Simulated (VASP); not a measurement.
# La2NiO4 (I4/mmm) in VASP: single point with r2SCAN

Aim: the single point of La2NiO4 with r2SCAN.

All numbers are computed with VASP 6.6.1; they aren't measurements. Logs are shortened: lines on timing, memory, paths and dates and some standing lists are left out, and cuts for length are marked.

**1. The cell of the first run**

The structure is tetragonal, space group I4/mmm (No. 139). The conventional cell has a = 3.886 Å, b = 3.886 Å, c = 12.715 Å, α = 90.00°, β = 90.00°, γ = 90.00°. Within 3.1 Å of La (site symmetry 4mm) lie 9 O at 2.32 to 2.80 Å. Ni (site symmetry 4/mmm) has 6 O at 1.94 to 2.28 Å within 2.6 Å. O (site symmetry mmm) has 2 Ni at 1.94 Å and 4 La at 2.61 Å and 4 O at 2.75 Å within 2.8 Å. O (site symmetry 4mm) has 1 Ni at 2.28 Å and 5 La at 2.32 to 2.80 Å and 4 O at 3.00 Å within 3.0 Å.

**2. Single point, r2SCAN**

POSCAR reads:

```
La2NiO4
1.0
   -1.9428740000      1.9428740000      6.3574486600
    1.9428740000     -1.9428740000      6.3574486600
    1.9428740000      1.9428740000     -6.3574486600
La Ni O
2 1 4
Direct
    0.3625000000      0.3625000000      0.0000000000
    0.6375000000      0.6375000000      0.0000000000
    0.0000000000      0.0000000000      0.0000000000
    0.5000000000      0.0000000000      0.5000000000
    0.0000000000      0.5000000000      0.5000000000
    0.1797000000      0.1797000000      0.0000000000
    0.8203000000      0.8203000000      0.0000000000
```

INCAR.step1 reads:

```
PREC     = Accurate       # precision mode
ENCUT    = 520            # plane-wave cutoff, eV
ISMEAR   = 0              # smearing method
SIGMA    = 0.2818         # smearing width, eV
LREAL    = F              # projectors in reciprocal space
LASPH    = T              # aspherical terms in the spheres
NELM     = 100            # most SCF steps
NBANDS   = 37             # bands
GGA      = PE             # functional
ALGO     = Normal         # electronic algorithm
EDIFF    = 1E-4           # SCF threshold, eV
LWAVE    = T              # write WAVECAR
LCHARG   = F              # write CHGCAR
```

INCAR.step2 reads:

```
PREC     = Accurate       # precision mode
ENCUT    = 520            # plane-wave cutoff, eV
EDIFF    = 1E-7           # SCF threshold, eV
ISMEAR   = 0              # smearing method
SIGMA    = 0.2818         # smearing width, eV
LREAL    = F              # projectors in reciprocal space
LASPH    = T              # aspherical terms in the spheres
NELM     = 100            # most SCF steps
ALGO     = Normal         # electronic algorithm
ISIF     = 2              # what is computed and relaxed
LWAVE    = F              # write WAVECAR
LCHARG   = F              # write CHGCAR
METAGGA  = R2SCAN         # meta-GGA
LMIXTAU  = T            
NBANDS   = 37             # bands
ISTART   = 1
```

KPOINTS reads:

```
Automatic mesh
0
Gamma
  7 7 7
```

Potentials or basis: VASP PAW PBE potentials, release 64 (La, Ni, O).

Launch:

```
> cat potpaw_PBE.64/La/POTCAR potpaw_PBE.64/Ni/POTCAR potpaw_PBE.64/O/POTCAR > POTCAR
> cp INCAR.step1 INCAR
> mpirun -np 1 vasp_std > vasp.out
> cp INCAR.step2 INCAR
> mpirun -np 1 vasp_std > vasp.out
```

OUTCAR:

```text
PREC = Accurate
   ENCUT = 520
   EDIFF = 1E-7
   ISMEAR = 0
   LREAL = F
   LASPH = T
   NELM = 100
   ISIF = 2
   METAGGA = R2SCAN
   ISTART = 1

 ion  position               nearest neighbor table
   1  0.362  0.362  0.000-   6 2.32   4 2.61   5 2.61   4 2.61   5 2.61   7 2.80   7 2.80   7 2.80
                             7 2.80   3 3.26   3 3.26   3 3.26   3 3.26   2 3.50
   2  0.638  0.638  0.000-   7 2.32   5 2.61   4 2.61   4 2.61   5 2.61   6 2.80   6 2.80   6 2.80
                             6 2.80   3 3.26   3 3.26   3 3.26   3 3.26   1 3.50
   3  0.000  0.000  0.000-   4 1.94   5 1.94   5 1.94   4 1.94   6 2.28   7 2.28   2 3.26   1 3.26
                             2 3.26   1 3.26   2 3.26   1 3.26   2 3.26   1 3.26
   4  0.500  0.000  0.500-   3 1.94   3 1.94   2 2.61   1 2.61   1 2.61   2 2.61
   5  0.000  0.500  0.500-   3 1.94   3 1.94   2 2.61   1 2.61   2 2.61   1 2.61
   6  0.180  0.180  0.000-   3 2.28   1 2.32   2 2.80   2 2.80   2 2.80   2 2.80
   7  0.820  0.820  0.000-   3 2.28   2 2.32   1 2.80   1 2.80   1 2.80   1 2.80

  LATTYP: Found a body centered tetragonal cell.
 ALAT       =     3.8857480000
 C/A-ratio  =     3.2721878310

  Lattice vectors:

 A1 = (  -1.9428740000,   1.9428740000,   6.3574486600)
 A2 = (   1.9428740000,  -1.9428740000,   6.3574486600)
 A3 = (   1.9428740000,   1.9428740000,  -6.3574486600)

Analysis of symmetry for initial positions (statically):
=====================================================================
 Subroutine PRICEL returns:
 Original cell was already a primitive cell.

 Routine SETGRP: Setting up the symmetry group for a
 body centered tetragonal supercell.

 Subroutine GETGRP returns: Found 16 space group operations
 (whereof 16 operations were pure point group operations)
 out of a pool of 16 trial point group operations.

The static configuration has the point symmetry D_4h.

Analysis of symmetry for dynamics (positions and initial velocities):
=====================================================================
 Subroutine PRICEL returns:
 Original cell was already a primitive cell.

 Routine SETGRP: Setting up the symmetry group for a
 body centered tetragonal supercell.

 Subroutine GETGRP returns: Found 16 space group operations
 (whereof 16 operations were pure point group operations)
 out of a pool of 16 trial point group operations.

The dynamic configuration has the point symmetry D_4h.

 Subroutine INISYM returns: Found 16 space group operations
 (whereof 16 operations are pure point group operations),
 and found     1 'primitive' translations

----------------------------------------------------------------------------------------

                                     Primitive cell

  volume of cell :      95.9914

  direct lattice vectors                    reciprocal lattice vectors
    -1.942874000  1.942874000  6.357448660     0.000000000  0.257350708  0.078647902
     1.942874000 -1.942874000  6.357448660     0.257350708  0.000000000  0.078647902
     1.942874000  1.942874000 -6.357448660     0.257350708  0.257350708  0.000000000

  length of vectors
     6.925797588  6.925797588  6.925797588     0.269100129  0.269100129  0.363948862

  position of ions in fractional coordinates (direct lattice)
     0.362500000  0.362500000  0.000000000
     0.637500000  0.637500000  0.000000000
     0.000000000  0.000000000  0.000000000
     0.500000000  0.000000000  0.500000000
     0.000000000  0.500000000  0.500000000
     0.179700000  0.179700000  0.000000000
     0.820300000  0.820300000  0.000000000

  ion indices of the primitive-cell ions
   primitive index   ion index
                 1           1
                 2           2
                 3           3
                 4           4
                 5           5
                 6           6
                 7           7

----------------------------------------------------------------------------------------

 KPOINTS: Automatic mesh

Automatic generation of k-mesh.
 Grid dimensions read from file:
 generate k-points for:    7    7    7

 Generating k-lattice:

  Cartesian coordinates                     Fractional coordinates (reciprocal lattice)
     0.000000000  0.036764387  0.011235415     0.142857143  0.000000000 -0.000000000
     0.036764387  0.000000000  0.011235415     0.000000000  0.142857143 -0.000000000
     0.036764387  0.036764387  0.000000000     0.000000000  0.000000000  0.142857143

  Length of vectors
     0.038442876  0.038442876  0.051992695

  Shift w.r.t. Gamma in fractional coordinates (k-lattice)
     0.000000000  0.000000000  0.000000000

 Subroutine IBZKPT returns following result:
 ===========================================

 Found     40 irreducible k-points:

 Following reciprocal coordinates:
            Coordinates               Weight
  0.000000  0.000000  0.000000      1.000000
  0.142857 -0.000000  0.000000      8.000000
  0.285714 -0.000000  0.000000      8.000000
  0.428571 -0.000000  0.000000      8.000000
  0.142857  0.142857  0.000000      8.000000
  0.285714  0.142857  0.000000     16.000000
[... 16 lines left out ...]
 -0.142857  0.285714  0.142857      8.000000
 -0.428571  0.428571  0.142857      8.000000
 [... further k-points ...]
   k-points           NKPTS =     40   k-points in BZ     NKDIM =     40   number of bands    NBANDS=     37
   number of dos      NEDOS =    301   number of ions     NIONS =      7
   total plane-waves  NPLWV = 157464
   dimension x,y,z NGX =    54 NGY =   54 NGZ =   54
   dimension x,y,z NGXF=   108 NGYF=  108 NGZF=  108
   ions per type =               2   1   4
   NGX,Y,Z   is equivalent  to a cutoff of  12.96, 12.96, 12.96 a.u.
   NGXF,Y,Z  is equivalent  to a cutoff of  25.92, 25.92, 25.92 a.u.
 SYSTEM =  unknown system
   PREC   = accura    normal or accurate (medium, high low for compatibility)
   ISTART =      1    job   : 0-new  1-cont  2-samecut
   ICHARG =      0    charge: 1-file 2-atom 10-const
   ISPIN  =      1    spin polarized calculation?
   LNONCOLLINEAR =      F non collinear calculations
   LSORBIT =      F    spin-orbit coupling
   LASPH  =      T    aspherical Exc in radial PAW
   ENCUT  =  520.0 eV  38.22 Ry    6.18 a.u.  12.88 12.88 12.88*2*pi/ulx,y,z
   NELM   =    100;   NELMIN=  2; NELMDL=  0     # of ELM steps
   EDIFF  = 0.1E-06   stopping-criterion for ELM
   LREAL  =      F    real-space projection
   EDIFFG = 0.1E-05   stopping-criterion for IOM
   NSW    =      0    number of steps for IOM
   IBRION =     -1    ionic relax: 0-MD 1-quasi-New 2-CG
   NFREE  =      0    steps in history (QN), initial steepest desc. (CG)
   ISIF   =      2    stress and relaxation
   ISYM   =      2    0-nonsym 1-usesym 2-fastsym
   POTIM  = 0.5000    time-step for ionic-motion
   TEBEG  =    0.0;   TEEND  =   0.0 temperature during run
   PSTRESS=    0.0 pullay stress
   NELECT =      56.0000    total number of electrons
   NUPDOWN=      -1.0000    fix difference up-down
   EMIN   =  10.00;   EMAX   =-10.00  energy-range for DOS
   EFERMI =   0.00;   METHOD = LEGACY
   ISMEAR =     0;   SIGMA  =   0.28  broadening in eV -4-tet -1-fermi 0-gaus
   EFERMI_NEDOS =   21; number of points for ismear=-14 and -15
   IALGO  =     38    algorithm
   IMIX   =      4    mixing-type and parameters
     AMIX     =   0.40;   BMIX     =  1.00
     AMIX_MAG =   1.60;   BMIX_MAG =  1.00
  volume/ion in A,a.u.               =      13.71        92.54
  Fermi-wavevector in a.u.,A,eV,Ry     =   1.367918  2.584991 25.459225  1.871200
  Thomas-Fermi vector in A             =   2.493928
   LORBIT       =      0    0 simple, 1 ext, 2 COOP (PROOUT), +10 PAW based schemes
   METAGGA = R2SCAN    functional components
   LHFCALC =     F    Hartree Fock is set to
   AEXX    =    0.0000 exact exchange contribution
   IVDW    =     0    specifies the selected vdW correction
   LEPSILON=     F    determine dielectric tensor
   LRPA    =     F    only Hartree local field effects (RPA)
 non-spin polarized calculation
 Gauss-broadening in eV      SIGMA  =   0.28
  energy-cutoff  :      520.00
  volume of cell :       95.99
 maximum number of plane-waves:      2603
 NGX is ok and might be reduce to    54
   NGX = 25   NGY = 25   NGZ = 25

 number of electron      56.0000004 magnetization

 Free energy of the ion-electron system (eV)
  ---------------------------------------------------
  ext. energy  EPLUGINS =         0.00000000
  ---------------------------------------------------
  free energy    TOTEN  =      -115.50523987 eV

  energy without entropy =     -115.41587993  energy(sigma->0) =     -115.46055990

 E-fermi :   8.9765     XC(G=0): -11.8382

 val. band max:        8.9729012254   @ k =   0.4286   0.2857   0.0000
 cond. band min:       8.9866904856   @ k =  -0.4286  -0.4286   0.1429
 fundamental gap:      0.0137892602
 Fermi energy:         8.9764641725

 k-point     1 :       0.0000    0.0000    0.0000
  band No.  band energies     occupation
      1     -24.8822      2.00000
      2     -24.6801      2.00000
      3     -12.4238      2.00000
      4     -10.8799      2.00000
      5     -10.7922      2.00000
      6     -10.5796      2.00000
[... 29 lines left out ...]
     36      11.7407      0.00000
     37      11.9077      0.00000

 k-point     2 :       0.1429   -0.0000    0.0000
  band No.  band energies     occupation
      1     -24.8629      2.00000
      2     -24.6776      2.00000
      3     -12.3417      2.00000
      4     -11.0693      2.00000
      5     -10.8039      2.00000
      6     -10.6598      2.00000
[... 29 lines left out ...]
     36      11.8054      0.00000
     37      11.8995      0.00000
[... 838 lines left out ...]
     36      11.8565      0.00000
     37      11.8698      0.00000

 k-point    24 :      -0.4286    0.4286    0.1429
  band No.  band energies     occupation
      1     -24.7273      2.00000
      2     -24.6600      2.00000
      3     -11.9311      2.00000
      4     -11.5154      2.00000
      5     -10.9663      2.00000
      6     -10.6359      2.00000
[... 29 lines left out ...]
     36      11.7083      0.00000
     37      11.7808      0.00000

 [... further k-points ...]

------------------------ aborting loop because EDIFF is reached ----------------------------------------

  FORCE on cell =-STRESS in cart. coord.  units (eV):
  Direction    XX          YY          ZZ          XY          YZ          ZX
  --------------------------------------------------------------------------------------
  -------------------------------------------------------------------------------------
  Total       -4.4868760     -4.4868760     -1.1946506      0.0000000     -0.0000000      0.0000000
  in kB      -74.8897741    -74.8897741    -19.9397338      0.0000000     -0.0000000      0.0000000
  external PRESSURE =     -56.5730940 kB  Pullay stress =       0.0000000 kB

 VOLUME and BASIS-vectors are now :
 -----------------------------------------------------------------------------
  energy-cutoff  :      520.00
  volume of cell :       95.99
      direct lattice vectors                 reciprocal lattice vectors
    -1.942874000  1.942874000  6.357448660     0.000000000  0.257350708  0.078647902
     1.942874000 -1.942874000  6.357448660     0.257350708  0.000000000  0.078647902
     1.942874000  1.942874000 -6.357448660     0.257350708  0.257350708  0.000000000

 POSITION                                       TOTAL-FORCE (eV/Angst)
 -----------------------------------------------------------------------------------
      0.00000      0.00000      4.60915        -0.000000     -0.000000      0.241991
      0.00000      0.00000      8.10575         0.000000      0.000000     -0.241991
      0.00000      0.00000      0.00000         0.000000      0.000000      0.000000
      0.00000      1.94287      0.00000         0.000000      0.000000     -0.000000
      1.94287      0.00000      0.00000         0.000000      0.000000      0.000000
      0.00000      0.00000      2.28487         0.000000      0.000000      0.152672
      0.00000      0.00000     10.43003        -0.000000     -0.000000     -0.152672
 -----------------------------------------------------------------------------------
    total drift:                               -0.000000     -0.000000      0.000000

  FREE ENERGIE OF THE ION-ELECTRON SYSTEM (eV)
  ---------------------------------------------------
  free  energy   TOTEN  =      -115.5052398690 eV

  energy  without entropy=     -115.4158799329  energy(sigma->0) =     -115.46055990
```

Run time: 46 min. Hardware: 1 thread of AMD EPYC 7R43 (Zen 3), shared host; peak memory 0.46 GiB.

What came out:

| Quantity | Value |
| --- | --- |
| Free energy | -115.5052 eV |
| Pressure | -5.7 GPa |
| Largest force | 0.242 eV/Å |
| Band gap on the k mesh | zero (bands 28 and 29 overlap by 0.69 eV) |

Forces in eV/Å, atoms in the order of the input:
```
La   0.000  0.000  0.242
La   0.000  0.000 -0.242
Ni   0.000  0.000  0.000
O    0.000  0.000  0.000
O    0.000  0.000  0.000
O    0.000  0.000  0.153
O    0.000  0.000 -0.153
```

Caveat: the stress differs along the axes, from -7 to -2 GPa; so wide a smearing shifts energies and pressures; the PAW data sets were made with another functional, which shifts forces and pressure a little; spin-orbit coupling is left out, which moves the levels of the heavy elements; the run has no spin polarisation; semilocal functionals often make such compounds metallic where correlation or magnetic order opens a gap, which also shifts bond lengths. With open d or f shells a metallic result of r2SCAN can be an artefact of self-interaction; +U or a hybrid may open a gap.
